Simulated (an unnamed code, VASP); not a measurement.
**Cross-check of GeP3 (GeP3 monolayer (from R-3m)) between VASP and the unnamed code**

Aim: how closely do two programs agree when they are given the same cell, functional and k mesh? Of the first pair: The structure shown is the start of the unnamed-code relaxation below; VASP solves that cell, so the two are compared at the walk's first step.

Main program and level: unnamed code; plane waves, with VASP 6.6.1 beside it; PBE.

## Step 1: Starting point

The cell holds 8 atoms: 2 Ge and 6 P. Cell: a = 7.050 Å, b = 7.050 Å, c = 26.356 Å, α = 90.0°, β = 90.0°, γ = 120.0°. Vacuum lies along c. The height across the vacuum is the one that the program set for its solve, not the one typed.

## Step 2: unnamed code: relaxation, PBE

The unnamed code runs on its default PAW (the set named soft_2) files.

The two programs are compared at the cell with which this relaxation starts, whose forces are those of its first step.

The input, input.yaml:

```yaml
crystal:
  lattice:
    - [7.05, 0.0, 0.0]
    - [-3.525, 6.105479, 0.0]
    - [0.0, 0.0, 25.277917]
  atoms:
    - { symbol: Ge, position: [1.0, 0.0, 0.4747227] }
    - { symbol: Ge, position: [0.3333333, 0.6666667, 0.5252773] }
    - { symbol: P, position: [0.3633333, 0.1816667, 0.5201695] }
    - { symbol: P, position: [0.8183333, 0.6366667, 0.5201695] }
    - { symbol: P, position: [0.8183333, 0.1816667, 0.5201695] }
    - { symbol: P, position: [0.97, 0.485, 0.4798305] }
    - { symbol: P, position: [0.515, 0.485, 0.4798305] }
    - { symbol: P, position: [0.515, 0.03, 0.4798305] }
  periodic: [true, true, false]
basis:
  ecutwfc: 420
  xc_grid: 2
hamiltonian:
  xc: pbe
kpoints:
  mp_grid: { grid: [6, 6, 1] }
scf:
  occupations: { method: fermi_dirac, width: 0.02 }
  max_iter: 100
relax:
  f_tol: 0.005
  max_steps: 60
  cell: {}
output:
  forces: true
checkpoint:
  write: "../cell.run"
  compress: false
  write_wavefunctions: false
  write_every: 100000
```

Launch:

```sh
> dft run input.yaml --threads 4 --pin off --max-ram 15073MiB --backend cpu --events-out ev --progress --plain --runs-dir out
```

Numbers of over 12 decimals in the logs are rounded to 6 here.

Log:

```text
Warning: crystal.periodic: the lattice vector that does not repeat stood 0.000° off the slab's normal, 25.278 Å along it as the deck builds it. The run solves the slab on a vector along the normal, 26.356 Å long, with every atom where it was (on the deck's vector they left 24.00 Å outside them, and the widest stretch free of ions among them is 1.02 Å). A fractional position that the run reports is one of the run's ce [...]
crystal.periodic: the lattice vector that does not repeat stood 0.000° off the slab's normal, 25.278 Å along it as the deck builds it. The run solves the slab on a vector along the normal, 26.356 Å long, with every atom where it was (on the deck's vector they left 24.00 Å outside them, and the widest stretch free of ions among them is 1.02 Å). A fractional position that the run reports is one of the run's cell, which [...]
Engine: dft, aarch64-unknown-linux-gnu
Pseudopotentials: kind: paw
Pseudopotential: Ge, paw, valence charge 14, recommended cutoff 420 eV (normal), Ge.paw
Pseudopotential: P, paw, valence charge 5, recommended cutoff 420 eV (normal), P.paw
Functional definition: PBE
  parameter kappa = 0.804
  parameter beta = 0.066725
  exchange = pbe_x(kappa = kappa, mu = beta*pi^2/3)
  correlation = pbe_c(beta = beta)
Crystal: 8 atoms, lattice volume = 1134.451 Å³
Basis set: ecut = 420 eV, 22211 PW (Γ), exchange–correlation on 96×96×360 points (8 copies of the dense FFT grid, shifted against one another)
Bands: 37, of which v1, the nominal top of the filled ones, is band 29 counted from 1 (28 counted from 0)
Symmetry: 12 space group operations
Space group: P-3m1 (ITA 164), of the structure as read, at distance tolerance 1.0e-4 Å
k-points: 7 of 36
Non-local potential: Ge, projectors of the file, l = 0: 2, l = 1: 2, l = 2: 3, l = 3: 1
Non-local potential: P, projectors of the file, l = 0: 2, l = 1: 2, l = 2: 2
PAW form: soft (Blöchl's): semilocal exchange-correlation on the pseudo side does not see the compensation charge
PAW one-centre angular grid: Ge, 590 points (default); XC on 64 Gauss nodes
PAW one-centre angular grid: P, 110 points (default); XC on 64 Gauss nodes
Initial density: superposition of atomic densities (neutral atoms: chi_scale 0, normalization atom), corrected by the library's trained network
Initial wavefunctions: pseudopotential atomic-orbital guess
[...]
Crystal: 8 atoms, lattice volume = 1111.948 Å³
Basis set: ecut = 420 eV, 21743 PW (Γ), exchange–correlation on 96×96×360 points (8 copies of the dense FFT grid, shifted against one another)
iter 1 solved again at ethr=4.53e-7 eV; its pass at ethr=3.10e-3 eV (dr2=2.63e-4 eV) is discarded
SCF iter   1: F=—  HF=-13122.222154 eV  |F-HF|=—  |Δ(HF+E_count)|=         —  Δρ=1.36e-4  dr2=2.76e-4  ethr=4.53e-7  ⟨swp⟩=4.4  Hψ=1768  notcnv=0
preconditioner: auto → LDOS  [metal: Δε(μ)=0.024 eV  Ē_g=8.206 eV  σ=0.020 eV  W_gap=0.28  n_scr=78 (ndim 8)  ℏωp=6.9 eV  f_vac=0.785  D(μ)=14.77/eV (n_scr^D=66)  β→1.0]
SCF iter   2: F=—  HF=-13122.222060 eV  |F-HF|=—  |Δ(HF+E_count)|=   9.47e-5  Δρ=6.44e-5  dr2=8.29e-5  ethr=4.53e-7  ⟨swp⟩=2.0  Hψ=378  notcnv=0
SCF iter   3: F=—  HF=-13122.222090 eV  |F-HF|=—  |Δ(HF+E_count)|=   3.09e-5  Δρ=1.51e-5  dr2=9.28e-6  ethr=1.43e-7  ⟨swp⟩=3.3  Hψ=489  notcnv=0
SCF iter   4: F=—  HF=-13122.222091 eV  |F-HF|=—  |Δ(HF+E_count)|=   7.38e-7  Δρ=6.57e-6  dr2=1.31e-6  ethr=1.60e-8  ⟨swp⟩=3.0  Hψ=469  notcnv=0
SCF iter   5: F=—  HF=-13122.222092 eV  |F-HF|=—  |Δ(HF+E_count)|=   4.24e-7  Δρ=4.02e-6  dr2=6.11e-7  ethr=2.26e-9  ⟨swp⟩=2.4  Hψ=402  notcnv=0
SCF iter   6: F=—  HF=-13122.222092 eV  |F-HF|=—  |Δ(HF+E_count)|=   1.48e-9  Δρ=2.64e-6  dr2=2.45e-7  ethr=1.05e-9  ⟨swp⟩=2.7  Hψ=440  notcnv=0
SCF iter   7: F=-13122.222092 eV  HF=-13122.222092 eV  |F-HF|=5.23e-8  |Δ(HF+E_count)|=   6.66e-9  Δρ=2.14e-6  dr2=1.49e-7  ethr=3.28e-10  ⟨swp⟩=5.1  Hψ=953  notcnv=0
SCF 7 converged in 7 iterations: F = -13122.222092 eV  dr2 = 1.49e-7
relax step   7: F+E_penalty+E_count = -13122.22209155 eV  Δ(F+E_penalty+E_count) = -8.702e-4 eV  max|allowed force component| = 8.244e-3 eV/Å  Δτ_max = 0.0069 Å  P = +0.017 N/m  Ω = 1111.948 Å³  energy of the carried Pulay correction = +4.729e-4 eV  fix = [c, alpha, beta]  reactions: c +0.000 N/m  (7 SCF iters, dr2 threshold 1.90e-7 eV, accepted)
[...]
relax step   8: F+E_penalty+E_count = -13122.22211496 eV  Δ(F+E_penalty+E_count) = -2.341e-5 eV  max|allowed force component| = 1.671e-3 eV/Å  Δτ_max = 0.0039 Å  P = +0.001 N/m  Ω = 1112.566 Å³  energy of the carried Pulay correction = +4.598e-4 eV  fix = [c, alpha, beta]  reactions: c +0.000 N/m  (8 SCF iters, dr2 threshold 4.25e-9 eV, accepted)
[...]
relax step   9: F+E_penalty+E_count = -13122.22173382 eV  Δ(F+E_penalty+E_count) = +3.811e-4 eV  max|allowed force component| = 1.713e-3 eV/Å  Δτ_max = 0.0000 Å  P = -0.001 N/m  Ω = 1112.566 Å³  fix = [c, alpha, beta]  reactions: c -0.000 N/m  stress off target by 8.19e-4 N/m on what of the cell is left free  SCF on the basis re-selected at this cell (its energy is not comparable with the rows above)  (8 SCF iters)
basis re-selected at this cell: Δ(F+E_penalty+E_count) = +3.811e-4 eV, ΔP = -0.002 N/m vs the last step (what re-selecting the basis moved, of the pressure what is left beyond the Pulay correction that the steps carried, after the strain that the cell walked since its last selection, with what the two solves' SCF thresholds leave and, on support functions, any second-order correction that the steps lacked; it is no m [...]
SCF converged after 8 iterations
Free energy (F): -13122.221734 eV
Harris-Foulkes:  -13122.221734 eV  (|F-HF|=2.51e-10)
Internal energy: -13122.204753 eV  (E = F + TS)
E sigma→0 (E₀):  -13122.213243 eV
Entropy (-TS):   -0.016981 eV (-2.123 meV/atom)
Fermi energy:    -4.952953 eV
--- Per-component energies (eV) ---
  E_band       = -993.257109
  E_kinetic    = 635.127190
  E_local      = -46995.766216  (includes V_loc(G=0)·N_el)
  E_nonlocal   = 1037.119553
  E_hartree    = 22739.767252
  E_xc         = -514.351860
  E_vxc        = -485.678591  (∫ρ·V_xc dr)
  E_paw        = -7451.674695  (= ΣΔE_a)
  E_vpaw       = -663.594712  (= ΣTr[D̂ρ^β])
  E_aug_tail   = 0.000638  (compensation charges beyond the density's cutoff)
  E_ewald      = 17427.573386
  E_smearing   = -0.016981  (= −TS)
  E_closure    = -0.000000  (closes the sum)
  Σ components = -13122.221734   (vs F -13122.221734, Δ=0.00e0)
--- Forces (eV/Å), atoms counted from 1 ---
  atom   1  Ge     0.00000000     0.00000000    -0.00171338
  atom   2  Ge     0.00000000    -0.00000000     0.00171338
  atom   3  P      0.00086402     0.00049884     0.00011683
  atom   4  P     -0.00000000    -0.00099768     0.00011683
  atom   5  P     -0.00086402     0.00049884     0.00011683
  atom   6  P     -0.00086402    -0.00049884    -0.00011683
  atom   7  P      0.00086402    -0.00049884    -0.00011683
  atom   8  P      0.00000000     0.00099768    -0.00011683
  max |Σ_I F_I| component: 4.77e-18 eV/Å
--- 2D stress c σ (N/m, compression-positive) ---
       -0.000819      -0.000000      -0.000000
        0.000000      -0.000819      -0.000000
       -0.000000      -0.000000      -0.000000
  P = ½ c Tr σ = -0.0008 N/m
--- Relaxed structure (8 steps of the walk, 8 accepted, 1 SCFs on fresh bases) ---
  F+E_penalty+E_count = -13122.22173382 eV   max|allowed force component| = 1.713e-3 eV/Å   (the final SCF, on the basis selected at the relaxed cell)
  cell:  # Å, volume = 1112.5657 Å³
    - [6.981668, 0, 0]
    - [-3.490834, 6.046302, 0]
    - [0, 0, 26.355830]
  atoms:
    - { symbol: Ge, position: [1.0, -1.0922143052720348e-17, 0.464630] }
    - { symbol: Ge, position: [0.333333, 0.666667, 0.494472] }
    - { symbol: P, position: [0.358757, 0.179378, 0.503204] }
    - { symbol: P, position: [0.820622, 0.641243, 0.503204] }
    - { symbol: P, position: [0.820622, 0.179378, 0.503204] }
    - { symbol: P, position: [0.974576, 0.487288, 0.455897] }
    - { symbol: P, position: [0.512712, 0.487288, 0.455897] }
    - { symbol: P, position: [0.512712, 0.025424, 0.455897] }
```

It took 45 s on 4 threads of Arm Neoverse V2, shared host; peak memory 1.7 GiB.

## Step 3: VASP: single point, PBE, start cell, pair 1

The same cell, functional, mesh and smearing now go to VASP, with its own data sets.

Lines of VASP's logs that name or quote its potential files are left out.

The input, INCAR:

```
SYSTEM = GeP3
PREC = Accurate
ENCUT = 410
EDIFF = 1E-06
NELM = 120
ISMEAR = -1
SIGMA = 0.02
LREAL = .FALSE.
ALGO = Normal
GGA = PE
NBANDS = 37
LORBIT = 11
LWAVE = .FALSE.
LCHARG = .FALSE.
ISIF = 2
LDIPOL = .TRUE.
IDIPOL = 3
DIPOL = 0.5 0.5 0.48
LVHAR = .TRUE.
LASPH = .TRUE.
GGA_COMPAT = .FALSE.
NELMDL = -8
KPAR = 2
```

The input, POSCAR:

```
GeP3
1.0
    7.0500000000      0.0000000000      0.0000000000
   -3.5250000000      6.1054790000      0.0000000000
    0.0000000000      0.0000000000     26.3558300000
Ge P
2 6
Direct
    0.0000000000      0.0000000000      0.4553072698
    0.3333333060      0.6666666121      0.5037942649
    0.3633333318      0.1816666637      0.4988953488
    0.8183333363      0.6366666727      0.4988953488
    0.8183333318      0.1816666637      0.4988953488
    0.9699999742      0.4849999484      0.4602061859
    0.5149999742      0.4849999484      0.4602061859
    0.5149999697      0.0299999394      0.4602061859
```

The input, KPOINTS:

```
Automatic mesh
0
Gamma
6 6 1
0 0 0
```

The projector-augmented-wave data sets are Ge_d and P (PBE family, release 64).

Launch:

```sh
> mpirun -np 2 vasp_std
```

Log:

```text
[banner, memory and clock lines left out]
running    2 mpi-ranks, on    1 nodes
 distrk:  each k-point on    1 cores,    2 groups
 distr:  one band on    1 cores,    1 groups

 POSCAR found type information on POSCAR GeP
 POSCAR found :  2 types and       8 ions
 LDA part: xc-table for (Slater+PW92), standard interpolation
 POSCAR, INCAR and KPOINTS ok, starting setup
 FFT: planning ... GRIDC
 FFT: planning ... GRID_SOFT
 FFT: planning ... GRID
 WAVECAR not read
 entering main loop
       N       E                     dE             d eps       ncg     rms          rms(c)
DAV:   1     0.382708023940E+03    0.38271E+03   -0.20016E+04   630   0.103E+03
DAV:   2     0.179516035777E+02   -0.36476E+03   -0.35805E+03   776   0.222E+02
DAV:   3    -0.373537737687E+02   -0.55305E+02   -0.55066E+02   690   0.101E+02
DAV:   4    -0.395134821142E+02   -0.21597E+01   -0.21451E+01   652   0.259E+01
DAV:   5    -0.396013115288E+02   -0.87829E-01   -0.87715E-01   815   0.528E+00
DAV:   6    -0.396028376447E+02   -0.15261E-02   -0.15253E-02   748   0.590E-01
DAV:   7    -0.396029275077E+02   -0.89863E-04   -0.89857E-04   839   0.130E-01
DAV:   8    -0.396029290285E+02   -0.15208E-05   -0.15207E-05   740   0.173E-02    0.136E+01
DAV:   9    -0.389143239905E+02    0.68861E+00   -0.20787E+00   727   0.604E+00    0.786E+00
DAV:  10    -0.387995056290E+02    0.11482E+00   -0.71122E-01   618   0.371E+00    0.176E+00
DAV:  11    -0.387983939066E+02    0.11117E-02   -0.49437E-02   716   0.110E+00    0.426E-01
DAV:  12    -0.387945637232E+02    0.38302E-02   -0.79611E-03   605   0.460E-01    0.203E-01
DAV:  13    -0.387937689983E+02    0.79472E-03   -0.34826E-03   740   0.244E-01    0.102E-01
DAV:  14    -0.387935592722E+02    0.20973E-03   -0.63397E-04   626   0.932E-02    0.492E-02
[...]
DAV:  20    -0.387946820713E+02   -0.10434E-03   -0.22022E-06   463   0.410E-03    0.289E-03
DAV:  21    -0.387947471188E+02   -0.65048E-04   -0.42239E-06   437   0.444E-03    0.242E-03
DAV:  22    -0.387947850656E+02   -0.37947E-04   -0.15117E-06   405   0.239E-03    0.934E-04
DAV:  23    -0.387948004302E+02   -0.15365E-04   -0.53001E-07   466   0.147E-03    0.395E-04
DAV:  24    -0.387948097979E+02   -0.93677E-05   -0.39446E-07   429   0.105E-03    0.753E-04
DAV:  25    -0.387948114185E+02   -0.16206E-05   -0.28551E-08   359   0.625E-04    0.261E-04
DAV:  26    -0.387948125067E+02   -0.10882E-05   -0.39758E-08   374   0.417E-04    0.972E-05
DAV:  27    -0.387948127310E+02   -0.22432E-06   -0.64151E-09   334   0.277E-04
   1 F= -.38794813E+02 E0= -.38785794E+02  d E =-.180384E-01
```

Hardware: 2 MPI ranks of Intel Xeon Platinum 8488C (Sapphire Rapids), shared host.

(Continued in part 2 of 2.)

[Lines on the potential files, build, host, timing and source positions are cut from VASP's logs without a mark.]

[Logs are printed without paths, hosts, clocks, repeated set-up lines and the standing remarks that a program may print on its own settings, such as how far it seeks lower states.]

[Hosts, paths, dates, database ids (printed as entryN), source tags and the programs' standing remarks are cut or masked in the printed files.]

[VASP runs that did not converge can be left out without a line of their own.]
